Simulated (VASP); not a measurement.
# C on the N site in a supercell of GaN, part 10 of 17

Wanted: what C on the N site costs in GaN and how the lattice relaxes round it. The start is a cell from a database of measured crystal structures.

VASP 6.6.1, plane waves and PAW; the level of theory is named at each step.

Still holding for the runs below: The k-mesh is coarse for exact exchange; levels may shift by about 0.1 eV on a finer one.

So far. Step 13 (Orbitals for perfect supercell, share of exact exchange): The run ends at a pressure of -2.75 GPa, with forces up to 0.014 eV/Å. Step 14 (Perfect supercell, share of exact exchange, functional …): Energy at zero smearing: -470.31438 eV.

The database entry behind the starting cell differs from later determinations by our own check (about 0.3 % short, ideal inner coordinate), so it need not match the best structure at ambient conditions.

### Step 15. Orbitals for defect, share of exact exchange

This step: PBE; plane waves and PAW (Ga, C, N) (VASP 6.6.1).

System of this step: Ga36CN35. The cell holds 72 atoms: 36 Ga, 1 C and 35 N. Its edges and angles: a = 9.742 Å, b = 9.742 Å, c = 10.566 Å, α = 90.0°, β = 90.0°, γ = 120.0°. It derives from GaN. Nearest the centre at fractional (0.222, 0.111, 0.438): C37 at 0.00 Å, Ga25 at 1.96 Å, Ga23 at 1.96 Å, Ga19 at 1.96 Å, Ga1 at 1.96 Å, N53 at 3.26 Å, N43 at 3.26 Å, N39 at 3.26 Å. The cell carries charge −1.

This cell carries charge -1, set by NELECT and balanced by a uniform background.

The input, INCAR:

```
SYSTEM = Ga36CN35
PREC = Accurate
ENCUT = 400
EDIFF = 1E-05
NELM = 100
ISMEAR = 0
SIGMA = 0.05
LREAL = Auto
ALGO = Fast
GGA = PE
NELECT = 288
NBANDS = 194
LORBIT = 11
LWAVE = .TRUE.
LCHARG = .FALSE.
ISYM = 0
```

The input, POSCAR:

```
Ga36CN35
1.0
    9.7424511399      0.0000000000      0.0000000000
   -4.8712255698      8.4372101820      0.0000000000
    0.0000000000      0.0000000000     10.5659880522
Ga C N
36 1 35
Direct
    0.2220673183      0.1110455081      0.2522020163
    0.2220235360      0.1107959514      0.7473423536
    0.2213455365      0.4429051721      0.2502312880
    0.2220126724      0.4441967820      0.7495223191
    0.2215643496      0.7782816603      0.2502670909
    0.2222433283      0.7774582852      0.7494098334
    0.5548517615      0.1119141622      0.2502101767
    0.5555160381      0.1110545503      0.7493743004
    0.5550110253      0.4430575026      0.2502349110
    0.5556912929      0.4443044810      0.7495171429
    0.5556591401      0.7776668066      0.2504766758
    0.5556812671      0.7775719020      0.7491153431
    0.8900608851      0.1118236799      0.2502059189
    0.8886577711      0.1109783107      0.7493530600
    0.8889055927      0.4443887003      0.2497862830
    0.8888946307      0.4442828953      0.7494722354
    0.8904703287      0.7782905495      0.2502480381
    0.8890008382      0.7774880204      0.7494174039
    0.1126201349      0.2205698573      0.4992685582
    0.1109150457      0.2219492641      0.9984634216
    0.1112758304      0.5556051030      0.4995149905
    0.1112725405      0.5555429716      0.9998783780
    0.1130454997      0.8922573248      0.4991939701
    0.1112059620      0.8887507867      0.9984818519
    0.4410292918      0.2206921948      0.4991826449
    0.4442215641      0.2220689551      0.9985382671
    0.4439515467      0.5544958889      0.4988533147
    0.4444690744      0.5555130340      0.0000304886
    0.4440877212      0.8894702717      0.4986077873
    0.4445424198      0.8888613982      0.9999629462
    0.7776526401      0.2220815403      0.4995186903
    0.7776057558      0.2220295829      0.9998478198
    0.7777801552      0.5556792577      0.4995250917
    0.7776681873      0.5555593182      0.9999077864
    0.7791377917      0.8894701147      0.4985996092
    0.7778254277      0.8888106682      0.9999495550
    0.2221422891      0.1111986761      0.4383060754
    0.2220223619      0.1109172180      0.9366200317
    0.2216958636      0.4458393842      0.4383436333
    0.2226709157      0.4450493500      0.9379298185
    0.2218097894      0.7758037436      0.4383325983
    0.2228101691      0.7773709145      0.9378597952
    0.5574838854      0.1118169901      0.4383283907
    0.5557219044      0.1105728359      0.9378388097
    0.5576249151      0.4459276107      0.4383530104
    0.5558335435      0.4451106295      0.9379433306
    0.5557645272      0.7778018340      0.4385826833
    0.5556257681      0.7777238441      0.9379693434
    0.8874256812      0.1117646312      0.4382892098
    0.8879691126      0.1105508293      0.9377964728
    0.8889865685      0.4444825569      0.4382642957
    0.8888682325      0.4443674127      0.9380898964
    0.8877812356      0.7758056899      0.4383212036
    0.8881631390      0.7773677060      0.9378713789
    0.1103140345      0.2226631594      0.1850861683
    0.1099730744      0.2229622348      0.6901952551
    0.1112093857      0.5555531441      0.1880587539
    0.1109590833      0.5552703946      0.6883748326
    0.1107001160      0.8876755234      0.1850951284
    0.1102165814      0.8866588670      0.6901271463
    0.4454216421      0.2227533887      0.1851414150
    0.4462321114      0.2230740573      0.6901569760
    0.4443525972      0.5553891677      0.1884433172
    0.4444146894      0.5554132622      0.6879426879
    0.4445459900      0.8888991198      0.1884018916
    0.4445898924      0.8886573549      0.6877648230
    0.7775871331      0.2221032973      0.1880302653
    0.7777250952      0.2222204342      0.6883310793
    0.7777719388      0.5555322344      0.1880686608
    0.7778728099      0.5553040808      0.6883955753
    0.7779434345      0.8888048762      0.1883877750
    0.7777882271      0.8886414147      0.6877478793
```

The input, KPOINTS:

```
Automatic mesh
0
Gamma
1 1 1
0 0 0
```

Potentials, in the order of the species: Ga, C and N (PBE family, release 64).

Launch:

```bash
$ export OMP_NUM_THREADS=5
$ mpirun -np 1 vasp_gam
```

Log:

```text
[... set-up lines as in an earlier step ...]
 entering main loop
       N       E                     dE             d eps       ncg     rms          rms(c)
DAV:   1     0.192003585541E+04    0.19200E+04   -0.12963E+05   396   0.115E+03
DAV:   2    -0.279484161280E+03   -0.21995E+04   -0.20553E+04   488   0.276E+02
DAV:   3    -0.496629934962E+03   -0.21715E+03   -0.21377E+03   472   0.908E+01
DAV:   4    -0.503061953285E+03   -0.64320E+01   -0.63753E+01   488   0.160E+01
DAV:   5    -0.503311269944E+03   -0.24932E+00   -0.24864E+00   512   0.267E+00BRMIX: very serious problems
 the old and the new charge density differ
 old charge density:   287.00000 new  288.00000
    0.539E+01
RMM:   6    -0.425147320392E+03    0.78164E+02   -0.30220E+02   424   0.277E+01    0.212E+01
RMM:   7    -0.428106436786E+03   -0.29591E+01   -0.56094E+01   478   0.123E+01    0.126E+01
RMM:   8    -0.427224803789E+03    0.88163E+00   -0.42482E+00   466   0.415E+00    0.263E+00
RMM:   9    -0.427267465421E+03   -0.42662E-01   -0.86923E-01   503   0.158E+00    0.124E+00
RMM:  10    -0.427287009465E+03   -0.19544E-01   -0.58852E-01   488   0.122E+00    0.830E-01
RMM:  11    -0.427279518674E+03    0.74908E-02   -0.12183E-01   473   0.689E-01    0.224E-01
RMM:  12    -0.427280081792E+03   -0.56312E-03   -0.19138E-02   517   0.222E-01    0.577E-02
RMM:  13    -0.427280364816E+03   -0.28302E-03   -0.31985E-03   515   0.920E-02    0.378E-02
RMM:  14    -0.427280439530E+03   -0.74714E-04   -0.53059E-04   497   0.426E-02    0.506E-02
RMM:  15    -0.427280408914E+03    0.30616E-04   -0.14959E-04   477   0.204E-02    0.221E-02
RMM:  16    -0.427280398272E+03    0.10642E-04   -0.85377E-05   451   0.149E-02    0.383E-03
RMM:  17    -0.427280399138E+03   -0.86614E-06   -0.14039E-05   347   0.693E-03
   1 F= -.42728040E+03 E0= -.42728040E+03  d E =-.461325E-13
 writing wavefunctions
```

It took 33 s on 1 × NVIDIA H100 80GB HBM3, 81559 MiB with 1 MPI rank of AMD EPYC 7R13 (Zen 3), card shared with another run, shared host; peak memory 2 GiB.

Parts of OUTCAR (step 15):

```text
NELECT = 288

 E-fermi :   3.2775

 k-point     1 :       0.0000    0.0000    0.0000
  band No.  band energies     occupation
    ...
    140       2.4073      2.00000
    141       2.4077      2.00000
    142       2.7951      2.00000
    143       3.0133      2.00000
    144       3.0141      2.00000
    145       4.2741      0.00000
    146       6.4772      0.00000
    147       6.5551      0.00000
    148       6.6668      0.00000
    149       7.1629      0.00000
    ...

  Total        0.5559145      0.5261019    -10.3390867      0.0005334      0.0121516      0.0024836
  in kB        1.0255134      0.9705172    -19.0728477      0.0009840      0.0224165      0.0045815
  external PRESSURE =      -5.6922724 kB  Pullay stress =       0.0000000 kB

 POSITION                                       TOTAL-FORCE (eV/Angst)
 -----------------------------------------------------------------------------------
      1.62255      0.93691      2.66476        -0.000138     -0.000974      0.052045
      1.62334      0.93481      7.89641         0.003601      0.012874     -0.012615
     -0.00104      3.73688      2.64394        -0.005286      0.016953      0.017819
     -0.00084      3.74778      7.91944        -0.001972     -0.009102      0.026140
     -1.63261      6.56653      2.64432         0.002960     -0.008216      0.008885
     -1.62198      6.55958      7.91826        -0.012082     -0.000185      0.029888
      4.86046      0.94424      2.64372         0.015324     -0.006247      0.018901
      4.87112      0.93699      7.91788        -0.003503      0.009928      0.030461
      3.24893      3.73817      2.64398         0.001206      0.009511      0.018324
      3.24949      3.74869      7.91939         0.001851     -0.011331      0.025958
      1.62529      6.56134      2.64653        -0.005139      0.006892     -0.002610
      1.62597      6.56054      7.91514        -0.010229      0.009095      0.003828
      8.12666      0.94348      2.64367        -0.003248     -0.001792      0.012930
      8.11710      0.93635      7.91766         0.012149      0.015656      0.034549
      6.49540      3.74940      2.63924         0.004488      0.002891      0.018141
      6.49581      3.74851      7.91891         0.001146      0.000702      0.028054
      4.88413      6.56660      2.64412        -0.013759     -0.005929      0.011564
      4.87373      6.55983      7.91834         0.006481     -0.003199      0.032311
      0.02275      1.86099      5.27527         0.027293     -0.010996     -0.017981
     -0.00058      1.87263     10.54975        -0.000937      0.014841      0.025319
     -1.62238      4.68776      5.27787         0.014502      0.003943     -0.009415
     -1.62211      4.68723     10.56470         0.014567      0.004170      0.050480
     -3.24505      7.52816      5.27448        -0.008250      0.019535     -0.013268
     -3.24589      7.49858     10.54995        -0.010700      0.001324      0.024033
[...]
-----------------------------------------------------------------------------------
    total drift:                                0.006001      0.017172     -0.010293

  FREE ENERGIE OF THE ION-ELECTRON SYSTEM (eV)
  ---------------------------------------------------
  free  energy   TOTEN  =      -427.2803991379 eV

  energy  without entropy=     -427.2803991379  energy(sigma->0) =     -427.28039914

[... 6 parts as in an earlier step ...]

[... 3 further parts left out ...]
```

This step gave:

```yaml
electronic_cycles: 17
free_energy_toten: -427.2804 eV
fermi_energy: 3.277 eV
gap_on_the_k_mesh: 1.260 eV
least_direct_gap_on_the_k_mesh: 1.260 eV
```

Force (size) by element, in eV/Å:

```csv
element,atoms,mean,spread (r.m.s.),least,largest
Ga,36,0.0272,0.0131,0.0090,0.0554
C,1,0.0519,0.0000,0.0519,0.0519
N,35,0.0260,0.0099,0.0113,0.0467
```

The atoms nearest the centre:

```
atom  distance (Å)               force (eV/Å)
 C37          0.00   -0.0002, -0.0085, 0.0512
Ga25          1.96  -0.0089, -0.0177, -0.0083
Ga23          1.96   -0.0083, 0.0195, -0.0133
Ga19          1.96   0.0273, -0.0110, -0.0180
 Ga1          1.96   -0.0001, -0.0010, 0.0520
 N53          3.26  -0.0317, -0.0234, -0.0188
 N43          3.26   0.0343, -0.0150, -0.0201
 N39          3.26   -0.0114, 0.0330, -0.0167
 N41          3.26   0.0233, -0.0271, -0.0188
 N45          3.26    0.0070, 0.0336, -0.0195
 N49          3.26  -0.0281, -0.0161, -0.0168
 N62          3.27    0.0153, 0.0038, -0.0132
 N56          3.27   -0.0126, 0.0069, -0.0147
 N61          3.27    0.0278, 0.0153, -0.0343
```

Energy at zero smearing: -427.28040 eV.

The run ends at a pressure of -0.57 GPa, with forces up to 0.055 eV/Å.

### Step 16. Defect, share of exact exchange, functional HSE06, share of exact exchange 0.1

This step: HSE06; plane waves and PAW (Ga, C, N) (VASP 6.6.1).

This cell carries charge -1, set by NELECT and balanced by a uniform background.

The input, INCAR:

```
SYSTEM = Ga36CN35
PREC = Normal
ENCUT = 400
EDIFF = 1E-04
NELM = 100
ISMEAR = 0
SIGMA = 0.05
LREAL = Auto
ALGO = All
LHFCALC = .TRUE.
AEXX = 0.1
GGA = PE
HFSCREEN = 0.2
LASPH = .TRUE.
NELECT = 288
NBANDS = 194
PRECFOCK = Fast
LORBIT = 11
LWAVE = .FALSE.
LCHARG = .FALSE.
ISYM = 0
```

POSCAR is that of step 15.

KPOINTS is that of step 15.

The WAVECAR or CHGCAR of an earlier step is read.

Log:

```text
[banner, memory and clock lines left out]
running    1 mpi-ranks, on    1 nodes
 distrk:  each k-point on    1 cores,    1 groups
 distr:  one band on    1 cores,    1 groups
 Offloading initialized ...    1 GPUs detected
 POSCAR found type information on POSCAR GaC N
 POSCAR found :  3 types and      72 ions
 LDA part: xc-table for (Slater+PW92), standard interpolation
 found WAVECAR, reading the header
 POSCAR, INCAR and KPOINTS ok, starting setup
 FFT: planning ... GRIDC
 FFT: planning ... GRID_SOFT
 FFT: planning ... GRID
 reading WAVECAR
 the WAVECAR file was read successfully
 initial charge from wavefunction
 entering main loop
       N       E                     dE             d eps       ncg     rms           ort
SDA:   1    -0.464115978791E+03   -0.46412E+03    0.00000E+00   194   0.950E+00   0.000E+00
 gam= 0.000 g(H,U,f)=  0.876E+00 0.741E-01 0.207E-11 ort(H,U,f) = 0.000E+00 0.000E+00 0.000E+00
 gam= 0.000 trial= 0.400  step=  0.8118 mean=  0.4000
CGA:   2    -0.464501277391E+03   -0.38530E+00   -0.38569E+00   194   0.121E+00  -0.166E-02
 gam= 0.128 g(H,U,f)=  0.780E-01 0.432E-01 0.417E-13 ort(H,U,f) =-0.548E-01 0.531E-01 0.611E-13
 gam= 0.128 trial= 0.441  step=  0.6263 mean=  0.4412
CGA:   3    -0.464539272031E+03   -0.37995E-01   -0.37902E-01   194   0.277E-01   0.726E-03
 gam= 0.228 g(H,U,f)=  0.237E-01 0.400E-02 0.161E-17 ort(H,U,f) =-0.122E-01 0.129E-01-0.233E-17
 gam= 0.228 trial= 0.460  step=  0.8423 mean=  0.4597
CGA:   4    -0.464551070158E+03   -0.11798E-01   -0.11728E-01   194   0.408E-02   0.354E-03
 gam= 0.147 g(H,U,f)=  0.346E-02 0.621E-03 0.192E-17 ort(H,U,f) =-0.218E-02 0.253E-02 0.126E-16
 gam= 0.147 trial= 0.498  step=  0.7429 mean=  0.4979
CGA:   5    -0.464552611997E+03   -0.15418E-02   -0.15351E-02   194   0.797E-03   0.539E-04
 gam= 0.195 g(H,U,f)=  0.667E-03 0.130E-03 0.498E-19 ort(H,U,f) =-0.297E-03 0.351E-03 0.121E-18
 gam= 0.195 trial= 0.522  step=  0.7014 mean=  0.5224
CGA:   6    -0.464552894898E+03   -0.28290E-03   -0.28314E-03   194   0.133E-03  -0.290E-05
 gam= 0.167 g(H,U,f)=  0.109E-03 0.242E-04 0.344E-17 ort(H,U,f) =-0.549E-04 0.520E-04-0.798E-17
 gam= 0.167 trial= 0.540  step=  0.6313 mean=  0.5403
CGA:   7    -0.464552936611E+03   -0.41714E-04   -0.41908E-04   194   0.335E-04  -0.428E-05
 gam= 0.251 g(H,U,f)=  0.262E-04 0.729E-05 0.365E-17 ort(H,U,f) =-0.143E-04 0.100E-04-0.197E-17
 gam= 0.251 trial= 0.549  step=  0.5892 mean=  0.5494
 final diagonalization occupied
   1 F= -.46455294E+03 E0= -.46455294E+03  d E =-.667551E-11
```

Wall time 4.7 min (1 × NVIDIA H100 80GB HBM3, 81559 MiB with 1 MPI rank); peak memory 1.5 GiB.

OUTCAR, selected parts (step 16):

```text
NELECT = 288

 E-fermi :   2.9282

 k-point     1 :       0.0000    0.0000    0.0000
  band No.  band energies     occupation
    ...
    140       2.0560      2.00000
    141       2.0567      2.00000
    142       2.4943      2.00000
    143       2.6884      2.00000
    144       2.6893      2.00000
    145       4.4492      0.00000
    146       6.7091      0.00000
    147       6.7871      0.00000
    148       6.8992      0.00000
    149       7.3729      0.00000
    ...

 POSITION                                       TOTAL-FORCE (eV/Angst)
 -----------------------------------------------------------------------------------
      1.62255      0.93691      2.66476        -0.001414     -0.000957      0.073610
      1.62334      0.93481      7.89641         0.003964      0.008372     -0.001210
     -0.00104      3.73688      2.64394        -0.003115     -0.001213      0.001887
     -0.00084      3.74778      7.91944        -0.008267     -0.015187      0.001658
     -1.63261      6.56653      2.64432        -0.009579     -0.004326      0.002069
     -1.62198      6.55958      7.91826        -0.018365      0.000007      0.006642
      4.86046      0.94424      2.64372         0.001150      0.007398      0.006804
      4.87112      0.93699      7.91788        -0.008442      0.019559      0.006118
      3.24893      3.73817      2.64398         0.000888     -0.007925      0.007351
      3.24949      3.74869      7.91939         0.005551     -0.021529      0.002798
      1.62529      6.56134      2.64653        -0.000967      0.001817      0.009010
      1.62597      6.56054      7.91514        -0.004716      0.001192      0.003775
      8.12666      0.94348      2.64367         0.008062      0.006740      0.005956
      8.11710      0.93635      7.91766         0.014567      0.019694      0.012425
      6.49540      3.74940      2.63924        -0.003684      0.002865      0.007592
      6.49581      3.74851      7.91891        -0.000297     -0.000105      0.000884
      4.88413      6.56660      2.64412         0.000929      0.001076     -0.002456
      4.87373      6.55983      7.91834         0.014243      0.001563      0.006800
      0.02275      1.86099      5.27527         0.050903     -0.023086     -0.027436
     -0.00058      1.87263     10.54975        -0.001254      0.002436      0.030352
     -1.62238      4.68776      5.27787         0.018774      0.005195     -0.005637
     -1.62211      4.68723     10.56470         0.002096      0.004179      0.007851
     -3.24505      7.52816      5.27448        -0.002022      0.048149     -0.018325
     -3.24589      7.49858     10.54995         0.000586     -0.002684      0.030822
[...]
-----------------------------------------------------------------------------------
    total drift:                               -0.014537     -0.021574      0.090711

  FREE ENERGIE OF THE ION-ELECTRON SYSTEM (eV)
  ---------------------------------------------------
  free  energy   TOTEN  =      -464.5529366113 eV

  energy  without entropy=     -464.5529366113  energy(sigma->0) =     -464.55293661

[... 8 parts as in an earlier step ...]

[... 3 further parts left out ...]
```

Numbers from this step:

| Quantity | Value |
| --- | --- |
| electronic cycles | 7 |
| free energy (TOTEN) | -464.5529 eV |
| Fermi energy | 2.928 eV |
| gap on the k-mesh | 1.760 eV |
| least direct gap on the k-mesh | 1.760 eV |

Force (size) by element, in eV/Å:

```csv
element,atoms,mean,spread (r.m.s.),least,largest
Ga,36,0.0181,0.0165,0.0009,0.0736
C,1,0.0582,0.0000,0.0582,0.0582
N,35,0.0239,0.0200,0.0028,0.0622
```

The atoms nearest the centre:

```
atom  distance (Å)               force (eV/Å)
 C37          0.00    0.0014, -0.0088, 0.0576
Ga25          1.96  -0.0321, -0.0293, -0.0142
Ga23          1.96   -0.0020, 0.0481, -0.0183
Ga19          1.96   0.0509, -0.0231, -0.0274
 Ga1          1.96   -0.0014, -0.0010, 0.0736
 N53          3.26  -0.0495, -0.0339, -0.0164
 N43          3.26   0.0534, -0.0215, -0.0180
 N39          3.26   -0.0112, 0.0524, -0.0140
 N41          3.26   0.0377, -0.0381, -0.0159
 N45          3.26    0.0095, 0.0545, -0.0175
 N49          3.26  -0.0435, -0.0267, -0.0144
 N62          3.27     0.0161, 0.0058, 0.0248
 N56          3.27    -0.0108, 0.0058, 0.0234
 N61          3.27    0.0437, 0.0255, -0.0309
```

Energy at zero smearing: -464.55294 eV.

(Continued in part 11 of 17.)

[Lines on the potential files, build, host, timing and source positions are cut from VASP's logs without a mark.]

[Logs are printed without paths, hosts, clocks, repeated set-up lines and the standing remarks that a program may print on its own settings, such as how far it seeks lower states.]

[Hosts, paths, dates, database ids (printed as entryN), source tags and the programs' standing remarks are cut or masked in the printed files.]

[In band tables of VASP the shares of atoms and orbitals are scaled to a sum of 1 inside the atoms' spheres.]

[Runs that stopped without an error message from VASP are left out.]
